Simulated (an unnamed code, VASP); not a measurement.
# SiC (Moissanite) in two plane-wave programs, part 3 of 3

Wanted: the spread between two codes on one cell, functional and k mesh. The cell is taken from a series of runs on this material, whose earlier steps may have relaxed, scaled, displaced or heated it; both programs get it as it stands.

VASP 6.6.1 and the unnamed code.

So far: Set-up; the unnamed code: zone-centre phonons, PBEsol; VASP: zone-centre phonons, PBEsol.

**3. VASP: zone-centre phonons, PBEsol (continued)**

Level of this step: PBEsol; plane waves and PAW (Si, C) (VASP).

Numbers of over 12 decimals in the logs are rounded to 6 here.

OUTCAR, selected parts (step 3):

```text
ion  position               nearest neighbor table
   1  0.333  0.667  0.005-   4 1.88   4 1.88   4 1.88   3 1.90   2 3.09   2 3.09   2 3.09   2 3.09
                             2 3.09   2 3.09
   2  0.667  0.333  0.505-   3 1.88   3 1.88   3 1.88   4 1.90   1 3.09   1 3.09   1 3.09   1 3.09
                             1 3.09   1 3.09
   3  0.333  0.667  0.380-   2 1.88   2 1.88   2 1.88   1 1.90
   4  0.667  0.333  0.880-   1 1.88   1 1.88   1 1.88   2 1.90

  LATTYP: Found a hexagonal cell.
 ALAT       =     3.0760000000
 C/A-ratio  =     1.6410923277

 Subroutine GETGRP returns: Found 12 space group operations
 (whereof  6 operations were pure point group operations)

The static configuration has the point symmetry C_3v.
 The point group associated with its full space group is C_6v.

 Found     48 irreducible k-points:

   k-points           NKPTS =     48   k-points in BZ     NKDIM =     48   number of bands    NBANDS=     14

   dimension x,y,z NGX =    28 NGY =   28 NGZ =   40
   dimension x,y,z NGXF=    56 NGYF=   56 NGZF=   80

   ENCUT  =  600.0 eV  44.10 Ry    6.64 a.u.   6.14  6.14 10.08*2*pi/ulx,y,z

   NELECT =      16.0000    total number of electrons

 k-points in reciprocal lattice and weights: Automatic mesh
   0.00000000  0.00000000  0.00000000       0.002
   0.11111111  0.00000000  0.00000000       0.012
   0.22222222 -0.00000000  0.00000000       0.012
   0.33333333 -0.00000000  0.00000000       0.012
   0.44444444 -0.00000000  0.00000000       0.012
   0.11111111  0.11111111  0.00000000       0.012
   0.22222222  0.11111111  0.00000000       0.025
   0.33333333  0.11111111  0.00000000       0.025
   0.44444444  0.11111111  0.00000000       0.012
[...]
0.33333333  0.22222222  0.50000000       0.025
   0.33333333  0.33333333  0.50000000       0.004

 average (electrostatic) potential at core
       1 -80.1148       2 -80.1148       3 -44.9356       4 -44.9356

 POSITION                                       TOTAL-FORCE (eV/Angst)
 -----------------------------------------------------------------------------------
      0.00000      1.77593      0.02318         0.000000      0.000000      0.000646
      1.53800      0.88796      2.54718         0.000000     -0.000000      0.000646
      0.00000      1.77593      1.92030         0.000000     -0.000000     -0.000646
      1.53800      0.88796      4.44430        -0.000000      0.000000     -0.000646
 -----------------------------------------------------------------------------------
    total drift:                               -0.000000     -0.000000     -0.000129

 MACROSCOPIC STATIC DIELECTRIC TENSOR (including local field effects in DFT)
 ------------------------------------------------------
           7.081977     0.000000    -0.000000
          -0.000000     7.081977     0.000000
          -0.000000     0.000000     7.404997
 ------------------------------------------------------

 PIEZOELECTRIC TENSOR (including local field effects)  for field in x, y, z        (C/m^2)
          XX          YY          ZZ          XY          YZ          ZX
  --------------------------------------------------------------------------------
  x     0.00000     0.00000     0.00000    -0.00000     0.00000     0.59457
  y     0.00000     0.00000     0.00000    -0.00000     0.59457     0.00000
  z     0.47016     0.47016    -0.81116     0.00000     0.00000     0.00000

 BORN EFFECTIVE CHARGES (including local field effects) (in |e|, cummulative output)
 ---------------------------------------------------------------------------------
 ion    1
    1     2.66650     0.00000     0.00000
    2     0.00000     2.66650     0.00000
    3     0.00000     0.00000     2.86708
 ion    2
    1     2.66650     0.00000     0.00000
    2     0.00000     2.66650     0.00000
    3    -0.00000     0.00000     2.86708
 ion    3
    1    -2.66650     0.00000     0.00000
    2     0.00000    -2.66650     0.00000
    3    -0.00000     0.00000    -2.86708
 ion    4
    1    -2.66650     0.00000    -0.00000
    2     0.00000    -2.66650     0.00000
    3     0.00000     0.00000    -2.86708

 Eigenvectors and eigenvalues of the dynamical matrix
 ----------------------------------------------------

   1 f  =   24.809911 THz   155.885268 2PiTHz  827.569548 cm-1   102.605501 meV
             X         Y         Z           dx          dy          dz
      0.000000  1.775929  0.023178    -0.000000    0.000000   -0.002039
      1.538000  0.887965  2.547178    -0.000000   -0.000000    0.002039
      0.000000  1.775929  1.920302     0.000000   -0.000000   -0.707104
      1.538000  0.887965  4.444302     0.000000   -0.000000    0.707104

   2 f  =   23.728994 THz   149.093667 2PiTHz  791.514047 cm-1    98.135190 meV
             X         Y         Z           dx          dy          dz
      0.000000  1.775929  0.023178     0.386977    0.000002   -0.000000
      1.538000  0.887965  2.547178     0.386977    0.000002    0.000000
      0.000000  1.775929  1.920302    -0.591819   -0.000003    0.000000
      1.538000  0.887965  4.444302    -0.591819   -0.000003    0.000000

   3 f  =   23.728994 THz   149.093667 2PiTHz  791.514047 cm-1    98.135190 meV
             X         Y         Z           dx          dy          dz
      0.000000  1.775929  0.023178     0.000002   -0.386977    0.000000
      1.538000  0.887965  2.547178     0.000002   -0.386977    0.000000
      0.000000  1.775929  1.920302    -0.000003    0.591819   -0.000000
      1.538000  0.887965  4.444302    -0.000003    0.591819   -0.000000

   4 f  =   22.839246 THz   143.503218 2PiTHz  761.835259 cm-1    94.455491 meV
             X         Y         Z           dx          dy          dz
      0.000000  1.775929  0.023178     0.000000    0.000000   -0.387029
      1.538000  0.887965  2.547178    -0.000000   -0.000000   -0.387029
      0.000000  1.775929  1.920302     0.000000    0.000000    0.591784
      1.538000  0.887965  4.444302    -0.000000   -0.000000    0.591784

   5 f  =   22.738069 THz   142.867503 2PiTHz  758.460354 cm-1    94.037057 meV
             X         Y         Z           dx          dy          dz
      0.000000  1.775929  0.023178    -0.364430   -0.000004   -0.000000
      1.538000  0.887965  2.547178     0.364430    0.000004   -0.000000
      0.000000  1.775929  1.920302    -0.605963   -0.000006    0.000000
      1.538000  0.887965  4.444302     0.605963    0.000006    0.000000

   6 f  =   22.738069 THz   142.867503 2PiTHz  758.460354 cm-1    94.037057 meV
             X         Y         Z           dx          dy          dz
      0.000000  1.775929  0.023178     0.000004   -0.364430   -0.000000
      1.538000  0.887965  2.547178    -0.000004    0.364430   -0.000000
      0.000000  1.775929  1.920302     0.000006   -0.605963    0.000000
      1.538000  0.887965  4.444302    -0.000006    0.605963    0.000000

   7 f  =   17.712384 THz   111.290190 2PiTHz  590.821531 cm-1    73.252501 meV
             X         Y         Z           dx          dy          dz
      0.000000  1.775929  0.023178     0.000000   -0.000000    0.707104
      1.538000  0.887965  2.547178    -0.000000    0.000000   -0.707104
      0.000000  1.775929  1.920302     0.000000   -0.000000   -0.002039
      1.538000  0.887965  4.444302    -0.000000    0.000000    0.002039

   8 f  =    7.592434 THz    47.704669 2PiTHz  253.256336 cm-1    31.399770 meV
             X         Y         Z           dx          dy          dz
      0.000000  1.775929  0.023178     0.605963   -0.000012   -0.000000
      1.538000  0.887965  2.547178    -0.605963    0.000012    0.000000
      0.000000  1.775929  1.920302    -0.364430    0.000007    0.000000
      1.538000  0.887965  4.444302     0.364430   -0.000007    0.000000

   9 f  =    7.592434 THz    47.704669 2PiTHz  253.256336 cm-1    31.399770 meV
             X         Y         Z           dx          dy          dz
      0.000000  1.775929  0.023178    -0.000012   -0.605963   -0.000000
      1.538000  0.887965  2.547178     0.000012    0.605963   -0.000000
      0.000000  1.775929  1.920302     0.000007    0.364430   -0.000000
      1.538000  0.887965  4.444302    -0.000007   -0.364430   -0.000000

  10 f/i=    0.000656 THz     0.004122 2PiTHz    0.021885 cm-1     0.002713 meV
             X         Y         Z           dx          dy          dz
      0.000000  1.775929  0.023178     0.000000    0.000000    0.591784
      1.538000  0.887965  2.547178     0.000000    0.000000    0.591784
      0.000000  1.775929  1.920302     0.000000    0.000000    0.387029
      1.538000  0.887965  4.444302     0.000000    0.000000    0.387029

  11 f/i=    0.001410 THz     0.008860 2PiTHz    0.047038 cm-1     0.005832 meV
             X         Y         Z           dx          dy          dz
      0.000000  1.775929  0.023178    -0.130829   -0.577177    0.000000
      1.538000  0.887965  2.547178    -0.130829   -0.577177    0.000000
      0.000000  1.775929  1.920302    -0.085546   -0.377402    0.000000
      1.538000  0.887965  4.444302    -0.085546   -0.377402    0.000000

  12 f/i=    0.001410 THz     0.008860 2PiTHz    0.047038 cm-1     0.005832 meV
             X         Y         Z           dx          dy          dz
      0.000000  1.775929  0.023178    -0.577177    0.130829   -0.000000
      1.538000  0.887965  2.547178    -0.577177    0.130829   -0.000000
      0.000000  1.775929  1.920302    -0.377402    0.085546   -0.000000
      1.538000  0.887965  4.444302    -0.377402    0.085546   -0.000000

 MACROSCOPIC STATIC DIELECTRIC TENSOR IONIC CONTRIBUTION
 ------------------------------------------------------
           3.209736     0.000000     0.000000
           0.000000     3.209736     0.000000
           0.000000     0.000000     4.005233
 ------------------------------------------------------

 ELASTIC MODULI CONTR FROM IONIC RELAXATION (kBar)
 Direction    XX          YY          ZZ          XY          YZ          ZX
 --------------------------------------------------------------------------------
 XX        -495.8160    257.6215    225.9986     -0.0000     -0.0000     -0.0000
 YY         257.6215   -495.8160    225.9986      0.0000      0.0000      0.0000
 ZZ         225.9986    225.9986   -428.8545      0.0000      0.0000      0.0000
 XY          -0.0000      0.0000      0.0000   -376.7187      0.0000     -0.0000
 YZ          -0.0000     -0.0000      0.0000      0.0000   -129.9508     -0.0000
 ZX          -0.0000      0.0000      0.0000     -0.0000     -0.0000   -138.8324
 --------------------------------------------------------------------------------

 PIEZOELECTRIC TENSOR IONIC CONTR  for field in x, y, z        (C/m^2)
          XX          YY          ZZ          XY          YZ          ZX
  --------------------------------------------------------------------------------
  x    -0.00000     0.00000     0.00000    -0.00000    -0.00000    -0.62813
  y    -0.00000    -0.00000     0.00000     0.00000    -0.60771    -0.00000
  z    -0.64989    -0.64989     1.23322    -0.00000    -0.00000    -0.00000
```

**4. Side by side**

Known differences besides the potentials themselves: fixed occupations in the unnamed code, narrow Gaussian smearing in VASP; VASP's response is taken on the typed mesh, the unnamed code refines its own for the field response alone; the cutoff is 420 eV in the unnamed code and 600 eV in VASP; the unnamed code makes its cores anew for this functional, VASP keeps those of its PBE data sets. Total energies have different zeros and are not compared.

Compared:

```tsv
quantity	unnamed code	VASP	difference
ε∞ xx	7.02	7.08	-0.92 %
ε∞ yy	7.02	7.08	-0.92 %
ε∞ zz	7.40	7.41	-0.12 %
Born charge of Si1 (mean of the diagonal) (e)	2.75	2.73	+0.01
Born charge of C3 (mean of the diagonal) (e)	-2.75	-2.73	-0.01
optical mode 1 to 2 (cm⁻¹)	253.2	253.3	-0.02 %
optical mode 3 (cm⁻¹)	590.5	590.8	-0.05 %
optical mode 4 to 5 (cm⁻¹)	756.4	758.5	-0.27 %
optical mode 6 (cm⁻¹)	760.5	761.8	-0.17 %
optical mode 7 to 8 (cm⁻¹)	789.8	791.5	-0.21 %
optical mode 9 (cm⁻¹)	825.4	827.6	-0.26 %
```

Modes are paired by rising frequency, not by their patterns, so a pair may set unlike modes beside each other; they are those without the splitting of longitudinal modes.

**5. Results**

| Item | Value |
| --- | --- |
| r.m.s. difference of the optical zone-centre modes, each program's sorted by frequency (zone-centre phonons, PBEsol) | 1.5 cm⁻¹ |
| difference in ε∞ xx (zone-centre phonons, PBEsol) | -0.9 % |

**Reading.** The r.m.s. difference of the optical zone-centre modes, each program's sorted by frequency is 1.5 cm⁻¹ (zone-centre phonons, PBEsol). Among the rows given in per cent, the largest difference of the zone-centre phonons, PBEsol pair is in ε∞ xx, -0.9 %. How closely two codes agree says nothing of how well the functional describes the real material.

What the underlying runs cost (PBEsol, SiC, 4 atoms, k-mesh 9×9×6), on shared hosts:

| program | run | cutoff | hardware | wall time |
| --- | --- | --- | --- | --- |
| VASP | DFPT phonons and dielectric response | 600 eV | 2 MPI ranks of Intel Xeon Platinum 8581C at 2.30GHz (Emerald Rapids) | not given |
| unnamed code | DFPT phonons | 420 eV | 4 threads of Arm Neoverse N1 | 48 s |

[Lines on the potential files, build, host, timing and source positions are cut from VASP's logs without a mark.]

[Logs are printed without paths, hosts, clocks, repeated set-up lines and the standing remarks that a program may print on its own settings, such as how far it seeks lower states.]

[Hosts, paths, dates, database ids (printed as entryN), source tags and the programs' standing remarks are cut or masked in the printed files.]

[VASP runs that did not converge can be left out without a line of their own.]
